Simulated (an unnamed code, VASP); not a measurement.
# Cross-check of SmCu5 between VASP and the unnamed code

Aim: how closely do two programs agree when they are given the same cell, functional and k mesh?

Program: the unnamed code. Level of theory: plane waves, with VASP 6.6.1 beside it; single point at PBEsol. Results are calculated unless marked as measured.

In doubt: a part-filled 4f shell, where there is one, can sit in one of many states, so energies may not be the lowest and differences between runs may mislead; derivatives with an open 4f shell can jump between states, which bears on forces and vibrations.

## (1) The structure

Symmetry: P6/mmm, No. 191, hexagonal system. Conventional cell: a = 5.074 Å, b = 5.074 Å, c = 4.099 Å, α = 90.00°, β = 90.00°, γ = 120.00°. Nearest to Sm lie 18 Cu at 2.93 to 3.26 Å. Cu has 8 Cu at 2.52 to 2.54 Å and 4 Sm at 3.26 Å nearest. Nearest to Cu lie 9 Cu at 2.52 to 2.93 Å and 3 Sm at 2.93 Å. Farther neighbours are not listed.

Structure file:

```cif
data_structure
_symmetry_space_group_name_H-M 'P6/mmm'
_symmetry_Int_Tables_number 191
_cell_length_a 5.0740
_cell_length_b 5.0740
_cell_length_c 4.0990
_cell_angle_alpha 90.000
_cell_angle_beta 90.000
_cell_angle_gamma 120.000
_cell_volume 91.39
loop_
_atom_site_label
_atom_site_type_symbol
_atom_site_symmetry_multiplicity
_atom_site_Wyckoff_symbol
_atom_site_fract_x
_atom_site_fract_y
_atom_site_fract_z
_atom_site_occupancy
Sm1 Sm 1 a 0.00000 0.00000 0.00000 1
Cu1 Cu 3 g 0.00000 0.50000 0.50000 1
Cu2 Cu 2 c 0.66667 0.33333 0.00000 1
```

## (2) VASP: single point, PBEsol

With cell and atoms fixed, the geometry can't cause a difference; cores, projectors, grids and the points listed under the comparison can.

Lines of VASP's logs that name or quote its potential files are left out.

The input, INCAR:

```
SYSTEM = SmCu5
PREC = Accurate
ENCUT = 410
EDIFF = 1E-06
NELM = 150
ISMEAR = 0
SIGMA = 0.05
LREAL = .FALSE.
ALGO = Normal
GGA = PS
NBANDS = 55
ISPIN = 2
MAGMOM = 5 -0.6 -0.6 -0.6 0.6 0.6
LASPH = .TRUE.
LMAXMIX = 6
AMIX = 0.2
BMIX = 1E-04
AMIX_MAG = 0.8
BMIX_MAG = 1E-04
LORBIT = 11
LWAVE = .FALSE.
LCHARG = .FALSE.
KPAR = 2
```

The input, POSCAR:

```
SmCu5
1.0
    5.0740000000      0.0000000000      0.0000000000
   -2.5370000000      4.3942128988      0.0000000000
    0.0000000000      0.0000000000      4.0990000000
Sm Cu
1 5
Direct
    0.0000000000      0.0000000000      0.0000000000
    0.0000000000      0.5000000000      0.5000000000
    0.5000000000      0.5000000000      0.5000000000
    0.5000000000      0.0000000000      0.5000000000
    0.6666666667      0.3333333333      0.0000000000
    0.3333333333      0.6666666667      0.0000000000
```

The input, KPOINTS:

```
Automatic mesh
0
Gamma
4 4 4
0 0 0
```

The projector-augmented-wave data sets are Sm and Cu (PBE family, release 64).

The run is started by

```console
> mpirun -np 2 vasp_std
```

Numbers of over 12 decimals in the logs are rounded to 6 here.

Output:

```text
[banner, memory and clock lines left out]
running    2 mpi-ranks, on    1 nodes
 distrk:  each k-point on    1 cores,    2 groups
 distr:  one band on    1 cores,    1 groups

 POSCAR found type information on POSCAR SmCu
 POSCAR found :  2 types and       6 ions
|                                                                             |
|               ----> ADVICE to this user running VASP <----                  |
|                                                                             |
|     You enforced a specific xc type in the INCAR file but a different       |
|     [... a line on the potential file left out ...]
|     I HOPE YOU KNOW WHAT YOU ARE DOING!                                     |
|                                                                             |

 LDA part: xc-table for (Slater+PW92), standard interpolation
 POSCAR, INCAR and KPOINTS ok, starting setup
 FFT: planning ... GRIDC
 FFT: planning ... GRID_SOFT
 FFT: planning ... GRID
 WAVECAR not read
 entering main loop
       N       E                     dE             d eps       ncg     rms          rms(c)
DAV:   1     0.548362371172E+03    0.54836E+03   -0.22621E+04  3582   0.371E+03
DAV:   2     0.985032279034E+02   -0.44986E+03   -0.40544E+03  2925   0.468E+02
DAV:   3    -0.221779930343E+02   -0.12068E+03   -0.10765E+03  2926   0.212E+02
DAV:   4    -0.365451737171E+02   -0.14367E+02   -0.13481E+02  3588   0.847E+01
DAV:   5    -0.394741268240E+02   -0.29290E+01   -0.28954E+01  5095   0.278E+01    0.660E+01
DAV:   6    -0.678220885237E+02   -0.28348E+02   -0.77755E+01  4216   0.436E+02    0.774E+01
DAV:   7    -0.328286199104E+02    0.34993E+02   -0.17427E+01  3880   0.519E+01    0.349E+01
DAV:   8    -0.318479301709E+02    0.98069E+00   -0.45528E+00  4270   0.316E+01    0.147E+01
DAV:   9    -0.318352972079E+02    0.12633E-01   -0.10807E+00  3904   0.115E+01    0.141E+01
DAV:  10    -0.318294446455E+02    0.58526E-02   -0.29080E-01  4909   0.849E+00    0.104E+01
DAV:  11    -0.317743755403E+02    0.55069E-01   -0.78310E-02  4128   0.922E+00    0.743E+00
DAV:  12    -0.318339966329E+02   -0.59621E-01   -0.44017E-01  4146   0.329E+00    0.400E+00
DAV:  13    -0.318333877608E+02    0.60887E-03   -0.15642E-02  4629   0.163E+00    0.399E+00
DAV:  14    -0.318199326632E+02    0.13455E-01   -0.79912E-03  4494   0.115E+00    0.329E+00
DAV:  15    -0.317936362931E+02    0.26296E-01   -0.25634E-01  4133   0.466E+00    0.229E+00
DAV:  16    -0.318036091280E+02   -0.99728E-02   -0.53697E-02  4205   0.323E+00    0.166E+00
DAV:  17    -0.318012170831E+02    0.23920E-02   -0.14438E-02  4363   0.111E+00    0.698E-01
DAV:  18    -0.318014241013E+02   -0.20702E-03   -0.12575E-03  4531   0.412E-01    0.430E-01
DAV:  19    -0.318016460060E+02   -0.22190E-03   -0.59798E-04  4644   0.317E-01    0.157E-01
DAV:  20    -0.318016481948E+02   -0.21888E-05   -0.67167E-05  4750   0.114E-01    0.776E-02
DAV:  21    -0.318016546845E+02   -0.64897E-05   -0.10419E-04  4849   0.117E-01    0.104E-01
DAV:  22    -0.318016401300E+02    0.14554E-04   -0.53635E-05  4147   0.740E-02    0.257E-02
DAV:  23    -0.318016430249E+02   -0.28949E-05   -0.36518E-06  3259   0.154E-02    0.245E-02
DAV:  24    -0.318016431437E+02   -0.11876E-06   -0.15628E-06  2057   0.169E-02
   1 F= -.31801643E+02 E0= -.31795227E+02  d E =-.128319E-01  mag=     6.2901
```

From OUTCAR (step 2):

```text
ion  position               nearest neighbor table
   1  0.000  0.000  0.000-   5 2.93   6 2.93   6 2.93   5 2.93   5 2.93   6 2.93
   2  0.000  0.500  0.500-   5 2.52   6 2.52   5 2.52   6 2.52   4 2.54   4 2.54   3 2.54   3 2.54

  LATTYP: Found a hexagonal cell.
 ALAT       =     5.0740000000
 C/A-ratio  =     0.8078439101

 Subroutine GETGRP returns: Found 24 space group operations
 (whereof 24 operations were pure point group operations)

The static configuration has the point symmetry D_6h.

 Found     12 irreducible k-points:

   k-points           NKPTS =     12   k-points in BZ     NKDIM =     12   number of bands    NBANDS=     55

   dimension x,y,z NGX =    36 NGY =   36 NGZ =   28
   dimension x,y,z NGXF=    72 NGYF=   72 NGZF=   56

   ENCUT  =  410.0 eV  30.13 Ry    5.49 a.u.   8.38  8.38  6.77*2*pi/ulx,y,z

   NELECT =      71.0000    total number of electrons

 k-points in reciprocal lattice and weights: Automatic mesh
   0.00000000  0.00000000  0.00000000       0.016
   0.25000000 -0.00000000  0.00000000       0.094
   0.50000000 -0.00000000  0.00000000       0.047
   0.25000000  0.25000000  0.00000000       0.094
   0.00000000  0.00000000  0.25000000       0.031
   0.25000000 -0.00000000  0.25000000       0.188
   0.50000000 -0.00000000  0.25000000       0.094
   0.25000000  0.25000000  0.25000000       0.188
   0.00000000  0.00000000  0.50000000       0.016
   0.25000000 -0.00000000  0.50000000       0.094
   0.50000000 -0.00000000  0.50000000       0.047
   0.25000000  0.25000000  0.50000000       0.094

 average (electrostatic) potential at core
       1 -38.0243       2 -65.2578       3 -65.2578       4 -65.2578       5 -65.2895
       6 -65.2895

 E-fermi :   5.9185

 spin component 1
 k-point     1 :       0.0000    0.0000    0.0000
  band No.  band energies     occupation
    ...
     35       5.7516      1.00000
     36       5.7516      1.00000
     37       5.8375      0.98898
     38       5.8375      0.98897
     39       5.8981      0.71816
     40       6.2202      0.00000
     41       6.7361      0.00000
     42       6.8071      0.00000
     43       7.7146      0.00000
     44       7.7146      0.00000
    ...

 k-point     2 :       0.2500   -0.0000    0.0000
  band No.  band energies     occupation
    ...
     34       5.6564      1.00000
     35       5.6955      1.00000
     36       5.7403      1.00000
     37       5.7621      1.00000
     38       5.8267      0.99528
     39       6.0117      0.00420
     40       6.0312      0.00072
     41       6.7582      0.00000
     42       7.6237      0.00000
     43       7.9904      0.00000
    ...

 k-point     3 :       0.5000   -0.0000    0.0000
  band No.  band energies     occupation
    ...
     35       5.7029      1.00000
     36       5.7301      1.00000
     37       5.7764      0.99997
     38       5.8350      0.99088
     39       5.8753      0.88904
     40       6.1739      0.00000
     41       6.8721      0.00000
     42       7.6600      0.00000
     43       8.1687      0.00000
     44       9.3590      0.00000
    ...

 k-point     4 :       0.2500    0.2500    0.0000
  band No.  band energies     occupation
    ...
     35       5.7343      1.00000
     36       5.7544      1.00000
     37       5.8420      0.98473
     38       5.8540      0.96597
     39       5.9084      0.61187
     40       6.7073      0.00000
     41       7.1297      0.00000
     42       7.7504      0.00000
     43       8.0184      0.00000
     44       8.5273      0.00000
    ...

 k-point     5 :       0.0000    0.0000    0.2500
  band No.  band energies     occupation
    ...
     36       5.7493      1.00000
     37       5.7493      1.00000
     38       5.7867      0.99990
     39       5.7867      0.99990
     40       5.9107      0.58668
     41       6.1255      0.00000
     42       6.7399      0.00000
     43       6.7399      0.00000
     44       8.6010      0.00000
     45      11.3321      0.00000
    ...

 k-point     6 :       0.2500   -0.0000    0.2500
  band No.  band energies     occupation
    ...
     35       5.6810      1.00000
     36       5.7115      1.00000
     37       5.7474      1.00000
     38       5.8158      0.99815
     39       5.8392      0.98754
     40       6.0410      0.00026
     41       6.2313      0.00000
     42       7.1761      0.00000
     43       7.3986      0.00000
     44       9.1853      0.00000
    ...

  Total       -2.2286971     -2.2286971     -2.3640032      0.0000000      0.0000000      0.0000000
  in kB      -39.0707858    -39.0707858    -41.4428074      0.0000000      0.0000000      0.0000000
  external PRESSURE =     -39.8614597 kB  Pullay stress =       0.0000000 kB

  energy-cutoff  :      410.00
  volume of cell :       91.39
      direct lattice vectors                 reciprocal lattice vectors
     5.074000000  0.000000000  0.000000000     0.197083169  0.113786021  0.000000000
    -2.537000000  4.394212899  0.000000000     0.000000000  0.227572041  0.000000000
     0.000000000  0.000000000  4.099000000     0.000000000  0.000000000  0.243961942

 POSITION                                       TOTAL-FORCE (eV/Angst)
 -----------------------------------------------------------------------------------
      0.00000      0.00000      0.00000        -0.000000      0.000000      0.000000
     -1.26850      2.19711      2.04950        -0.000000      0.000000      0.000000
      1.26850      2.19711      2.04950        -0.000000      0.000000      0.000000
      2.53700      0.00000      2.04950        -0.000000      0.000000      0.000000
      2.53700      1.46474      0.00000        -0.000000      0.000000     -0.000000
     -0.00000      2.92948      0.00000         0.000000      0.000000      0.000000
 -----------------------------------------------------------------------------------
    total drift:                                0.000000      0.000000      0.000000

  FREE ENERGIE OF THE ION-ELECTRON SYSTEM (eV)
  ---------------------------------------------------
  free  energy   TOTEN  =       -31.8016431437 eV

  energy  without entropy=      -31.7888112061  energy(sigma->0) =      -31.79522717

 total charge
# of ion       s       p       d       f       tot
--------------------------------------------------
    1        2.041   5.627   0.442   5.465  13.575
    2        0.478   0.365   9.145   0.000   9.987
    3        0.478   0.365   9.145   0.000   9.987
    4        0.478   0.365   9.145   0.000   9.987
    5        0.511   0.354   9.144   0.000  10.010
    6        0.511   0.354   9.144   0.000  10.010
--------------------------------------------------
tot          4.497   7.431  46.164   5.465  63.557

 magnetization (x)
# of ion       s       p       d       f       tot
--------------------------------------------------
    1       -0.007  -0.065   0.120   5.418   5.465
    2        0.006   0.017   0.039   0.000   0.062
    3        0.006   0.017   0.039   0.000   0.062
    4        0.006   0.017   0.039   0.000   0.062
    5       -0.001   0.030  -0.006   0.000   0.023
    6       -0.001   0.030  -0.006   0.000   0.023
--------------------------------------------------
tot          0.007   0.048   0.226   5.418   5.699

[... 6 further parts left out ...]
```

Without U or exact exchange, f electrons of an open shell come out too delocalised.

[end of part 1 of 2]

[Lines on the potential files, build, host, timing and source positions are cut from VASP's logs without a mark.]

[Logs are printed without paths, hosts, clocks, repeated set-up lines and the standing remarks that a program may print on its own settings, such as how far it seeks lower states.]

[Hosts, paths, dates, database ids (printed as entryN), source tags and the programs' standing remarks are cut or masked in the printed files.]
